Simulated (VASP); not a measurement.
# PW (Pnma) in VASP: further runs, part 2 of 2

VASP 6.6.1. Earlier steps stand in the parts before.

## Step 3: Single point, PBEsol

This run uses another cell than the first one, of 15.13 Å³/atom, 1.029 times its volume.

File INCAR:

```
PREC     = Accurate       # precision mode
ENCUT    = 520            # plane-wave cutoff, eV
EDIFF    = 1E-7           # SCF threshold, eV
ISMEAR   = 0              # smearing method
SIGMA    = 0.1            # smearing width, eV
LREAL    = F              # projectors in reciprocal space
LASPH    = T              # aspherical terms in the spheres
NELM     = 80             # most SCF steps
ALGO     = Normal         # electronic algorithm
ISIF     = 2              # what is computed and relaxed
LWAVE    = F              # write WAVECAR
LCHARG   = F              # write CHGCAR
GGA      = PS             # functional
NBANDS   = 48             # bands
```

File KPOINTS:

```
Automatic mesh
0
Gamma
  6 12 6
```

File POSCAR:

```
PW
1.0
    5.8140497116      0.0000000000      0.0000000000
    0.0000000000      3.3145128976      0.0000000000
    0.0000000000      0.0000000000      6.2830405054
P W
4 4
Direct
    0.8119779639      0.7500000000      0.5678819178
    0.1880220361      0.2500000000      0.4321180822
    0.6880220361      0.2500000000      0.0678819178
    0.3119779639      0.7500000000      0.9321180822
   -0.0136627310      0.7500000000      0.1876897273
    0.0136627310      0.2500000000      0.8123102727
    0.5136627310      0.2500000000      0.6876897273
    0.4863372690      0.7500000000      0.3123102727
```

Potentials or basis: VASP PAW PBE potentials, release 64 (P, W_sv).

Run with:

```
cat potpaw_PBE.64/P/POTCAR potpaw_PBE.64/W_sv/POTCAR > POTCAR
mpirun -np 1 vasp_std > vasp.out
```

OUTCAR:

```text
PREC = Accurate
   ENCUT = 520
   EDIFF = 1E-7
   ISMEAR = 0
   LREAL = F
   LASPH = T
   NELM = 80
   ISIF = 2
   GGA = PS

 ion  position               nearest neighbor table
   1  0.812  0.750  0.568-   8 2.48   7 2.51   7 2.51   6 2.55   6 2.55   5 2.59   2 2.87   2 2.87

   2  0.188  0.250  0.432-   7 2.48   8 2.51   8 2.51   5 2.55   5 2.55   6 2.59   1 2.87   1 2.87

   3  0.688  0.250  0.068-   6 2.48   5 2.51   5 2.51   8 2.55   8 2.55   7 2.59   4 2.87   4 2.87

   4  0.312  0.750  0.932-   5 2.48   6 2.51   6 2.51   7 2.55   7 2.55   8 2.59   3 2.87   3 2.87

   5  0.986  0.750  0.188-   4 2.48   3 2.51   3 2.51   2 2.55   2 2.55   1 2.59   6 2.89   6 2.89
                             8 3.01   8 3.01
   6  0.014  0.250  0.812-   3 2.48   4 2.51   4 2.51   1 2.55   1 2.55   2 2.59   5 2.89   5 2.89
                             7 3.01   7 3.01
   7  0.514  0.250  0.688-   2 2.48   1 2.51   1 2.51   4 2.55   4 2.55   3 2.59   8 2.89   8 2.89
                             6 3.01   6 3.01
   8  0.486  0.750  0.312-   1 2.48   2 2.51   2 2.51   3 2.55   3 2.55   4 2.59   7 2.89   7 2.89
                             5 3.01   5 3.01

  LATTYP: Found a simple orthorhombic cell.
 ALAT       =     3.3145128976
 B/A-ratio  =     1.7541188981
 C/A-ratio  =     1.8956150419

  Lattice vectors:

 A1 = (   0.0000000000,  -3.3145128976,   0.0000000000)
 A2 = (   5.8140497116,   0.0000000000,   0.0000000000)
 A3 = (   0.0000000000,   0.0000000000,   6.2830405054)

Analysis of symmetry for initial positions (statically):
=====================================================================
 Subroutine PRICEL returns:
 Original cell was already a primitive cell.

 Routine SETGRP: Setting up the symmetry group for a
 simple orthorhombic supercell.

 Subroutine GETGRP returns: Found  8 space group operations
 (whereof  2 operations were pure point group operations)
 out of a pool of  8 trial point group operations.

The static configuration has the point symmetry S_2 .
 The point group associated with its full space group is D_2h.

Analysis of symmetry for dynamics (positions and initial velocities):
=====================================================================
 Subroutine PRICEL returns:
 Original cell was already a primitive cell.

 Routine SETGRP: Setting up the symmetry group for a
 simple orthorhombic supercell.

 Subroutine GETGRP returns: Found  8 space group operations
 (whereof  2 operations were pure point group operations)
 out of a pool of  8 trial point group operations.

The dynamic configuration has the point symmetry S_2 .
 The point group associated with its full space group is D_2h.

 Subroutine INISYM returns: Found  8 space group operations
 (whereof  2 operations are pure point group operations),
 and found     1 'primitive' translations

----------------------------------------------------------------------------------------

                                     Primitive cell

  volume of cell :     121.0789

  direct lattice vectors                    reciprocal lattice vectors
     5.814049712  0.000000000  0.000000000     0.171997153  0.000000000  0.000000000
     0.000000000  3.314512898  0.000000000     0.000000000  0.301703457  0.000000000
     0.000000000  0.000000000  6.283040505     0.000000000  0.000000000  0.159158611

  length of vectors
[... 52 lines left out ...]
  0.166667  0.000000  0.000000      2.000000
  0.333333  0.000000  0.000000      2.000000
  0.500000  0.000000  0.000000      1.000000
  0.000000  0.083333  0.000000      2.000000
  0.166667  0.083333  0.000000      4.000000
[... 16 lines left out ...]
  0.333333  0.416667  0.000000      4.000000
  0.500000  0.416667  0.000000      2.000000
 [... further k-points ...]
   k-points           NKPTS =    112   k-points in BZ     NKDIM =    112   number of bands    NBANDS=     48
   number of dos      NEDOS =    301   number of ions     NIONS =      8
   total plane-waves  NPLWV =  64512
   dimension x,y,z NGX =    48 NGY =   28 NGZ =   48
   dimension x,y,z NGXF=    96 NGYF=   56 NGZF=   96
   ions per type =               4   4
   NGX,Y,Z   is equivalent  to a cutoff of  13.73, 14.04, 12.70 a.u.
   NGXF,Y,Z  is equivalent  to a cutoff of  27.45, 28.09, 25.40 a.u.
 SYSTEM =  unknown system
   PREC   = accura    normal or accurate (medium, high low for compatibility)
   ISTART =      0    job   : 0-new  1-cont  2-samecut
   ICHARG =      2    charge: 1-file 2-atom 10-const
   ISPIN  =      1    spin polarized calculation?
   LNONCOLLINEAR =      F non collinear calculations
   LSORBIT =      F    spin-orbit coupling
   LASPH  =      T    aspherical Exc in radial PAW
   ENCUT  =  520.0 eV  38.22 Ry    6.18 a.u.  10.81  6.16 11.68*2*pi/ulx,y,z
   NELM   =     80;   NELMIN=  2; NELMDL= -5     # of ELM steps
   EDIFF  = 0.1E-06   stopping-criterion for ELM
   LREAL  =      F    real-space projection
   EDIFFG = 0.1E-05   stopping-criterion for IOM
   NSW    =      0    number of steps for IOM
   IBRION =     -1    ionic relax: 0-MD 1-quasi-New 2-CG
   NFREE  =      0    steps in history (QN), initial steepest desc. (CG)
   ISIF   =      2    stress and relaxation
   ISYM   =      2    0-nonsym 1-usesym 2-fastsym
   POTIM  = 0.5000    time-step for ionic-motion
   TEBEG  =    0.0;   TEEND  =   0.0 temperature during run
   PSTRESS=    0.0 pullay stress
   NELECT =      76.0000    total number of electrons
   NUPDOWN=      -1.0000    fix difference up-down
   EMIN   =  10.00;   EMAX   =-10.00  energy-range for DOS
   EFERMI =   0.00;   METHOD = LEGACY
   ISMEAR =     0;   SIGMA  =   0.10  broadening in eV -4-tet -1-fermi 0-gaus
   EFERMI_NEDOS =   21; number of points for ismear=-14 and -15
   IALGO  =     38    algorithm
   IMIX   =      4    mixing-type and parameters
     AMIX     =   0.40;   BMIX     =  1.00
     AMIX_MAG =   1.60;   BMIX_MAG =  1.00
  volume/ion in A,a.u.               =      15.13       102.14
  Fermi-wavevector in a.u.,A,eV,Ry     =   1.401705  2.648838 26.732409  1.964777
  Thomas-Fermi vector in A             =   2.524540
   LORBIT       =      0    0 simple, 1 ext, 2 COOP (PROOUT), +10 PAW based schemes
   GGA     = PS    functional components
   LHFCALC =     F    Hartree Fock is set to
   AEXX    =    0.0000 exact exchange contribution
   IVDW    =     0    specifies the selected vdW correction
   LEPSILON=     F    determine dielectric tensor
   LRPA    =     F    only Hartree local field effects (RPA)
 non-spin polarized calculation
 Gauss-broadening in eV      SIGMA  =   0.10
  energy-cutoff  :      520.00
  volume of cell :      121.08
 maximum number of plane-waves:      3288
 NGX is ok and might be reduce to    48
   NGX = 21   NGY = 13   NGZ = 23

 number of electron      76.0000000 magnetization

 Free energy of the ion-electron system (eV)
  ---------------------------------------------------
  ext. energy  EPLUGINS =         0.00000000
  ---------------------------------------------------
  free energy    TOTEN  =       -81.70417511 eV

  energy without entropy =      -81.68847420  energy(sigma->0) =      -81.69632465

 E-fermi :  10.6532     XC(G=0): -12.6138

 val. band max:       10.6527726371   @ k =   0.3333   0.4167   0.3333
 cond. band min:      10.6615238137   @ k =   0.1667   0.1667   0.3333
 fundamental gap:      0.0087511766
 Fermi energy:        10.6531583195

 k-point     1 :       0.0000    0.0000    0.0000
  band No.  band energies     occupation
      1     -63.6832      2.00000
      2     -63.6651      2.00000
      3     -63.6524      2.00000
      4     -63.6344      2.00000
      5     -28.1802      2.00000
      6     -28.1221      2.00000
[... 1213 lines left out ...]
     47      13.8741      0.00000
     48      13.8741      0.00000

 [... further k-points ...]
[... 5 lines left out ...]
  --------------------------------------------------------------------------------------
  -------------------------------------------------------------------------------------
  Total       -8.7620635     -8.8118075     -8.8476524      0.0000000      0.0000000      0.0000000
  in kB     -115.9441034   -116.6023414   -117.0766590      0.0000000      0.0000000      0.0000000
  external PRESSURE =    -116.5410346 kB  Pullay stress =       0.0000000 kB

 VOLUME and BASIS-vectors are now :
 -----------------------------------------------------------------------------
  energy-cutoff  :      520.00
  volume of cell :      121.08
      direct lattice vectors                 reciprocal lattice vectors
     5.814049712  0.000000000  0.000000000     0.171997153  0.000000000  0.000000000
     0.000000000  3.314512898  0.000000000     0.000000000  0.301703457  0.000000000
     0.000000000  0.000000000  6.283040505     0.000000000  0.000000000  0.159158611

 POSITION                                       TOTAL-FORCE (eV/Angst)
 -----------------------------------------------------------------------------------
      4.72088      2.48588      3.56803         0.008195      0.000000     -0.001534
      1.09317      0.82863      2.71502        -0.008195      0.000000      0.001534
      4.00019      0.82863      0.42650        -0.008195      0.000000     -0.001534
      1.81386      2.48588      5.85654         0.008195      0.000000      0.001534
      5.73461      2.48588      1.17926        -0.006246      0.000000     -0.000541
      0.07944      0.82863      5.10378         0.006246     -0.000000      0.000541
      2.98646      0.82863      4.32078         0.006246      0.000000     -0.000541
      2.82759      2.48588      1.96226        -0.006246      0.000000      0.000541
 -----------------------------------------------------------------------------------
    total drift:                               -0.000000      0.000000     -0.000000

  FREE ENERGIE OF THE ION-ELECTRON SYSTEM (eV)
  ---------------------------------------------------
  free  energy   TOTEN  =       -81.7041751074 eV

  energy  without entropy=      -81.6884741997  energy(sigma->0) =      -81.69632465
```

It took 5.8 min on 1 thread of Intel Xeon Platinum 8488C (Sapphire Rapids), shared host; peak memory 0.57 GiB.

What came out:

| Quantity | Value |
| --- | --- |
| Free energy | -81.7042 eV |
| Pressure | -11.7 GPa |
| Largest force | 0.008 eV/Å |
| Band gap on the k mesh | none (metal or under the smearing width) |

Forces in eV/Å, atoms in the order of the input:
```
P    0.008  0.000 -0.002
P   -0.008  0.000  0.002
P   -0.008  0.000 -0.002
P    0.008  0.000  0.002
W   -0.006  0.000 -0.001
W    0.006  0.000  0.001
W    0.006  0.000 -0.001
W   -0.006  0.000  0.001
```

Levels at points of the mesh, in eV from the Fermi level:
```
           k point  band 35  band 36  band 37  band 38  band 39  band 40  band 41  band 42
(0.00, 0.00, 0.00)    -1.16    -0.89    -0.80    -0.74    -0.54     0.49     0.65     1.17
(0.50, 0.00, 0.00)    -1.12    -1.12    -0.61    -0.61     0.35     0.35     1.29     1.29
(0.00, 0.50, 0.00)    -2.28    -2.28    -0.30    -0.30    -0.06    -0.06     1.78     1.78
(0.50, 0.50, 0.00)    -2.47    -2.47     0.93     0.93     0.93     0.93     2.05     2.05
(0.00, 0.00, 0.50)    -1.56    -1.56    -1.33    -1.33     0.15     0.15     0.78     0.78
(0.50, 0.00, 0.50)    -1.32    -1.32    -0.88    -0.88     0.45     0.45     0.68     0.68
(0.00, 0.50, 0.50)    -1.79    -1.79    -0.24    -0.24     0.46     0.46     1.90     1.90
(0.50, 0.50, 0.50)    -2.03    -2.03     0.42     0.42     0.42     0.42     2.01     2.01
```

Caveat: the PAW data sets were made with another functional, which shifts forces and pressure a little. Spin-orbit coupling is left out, which matters for the levels of W.
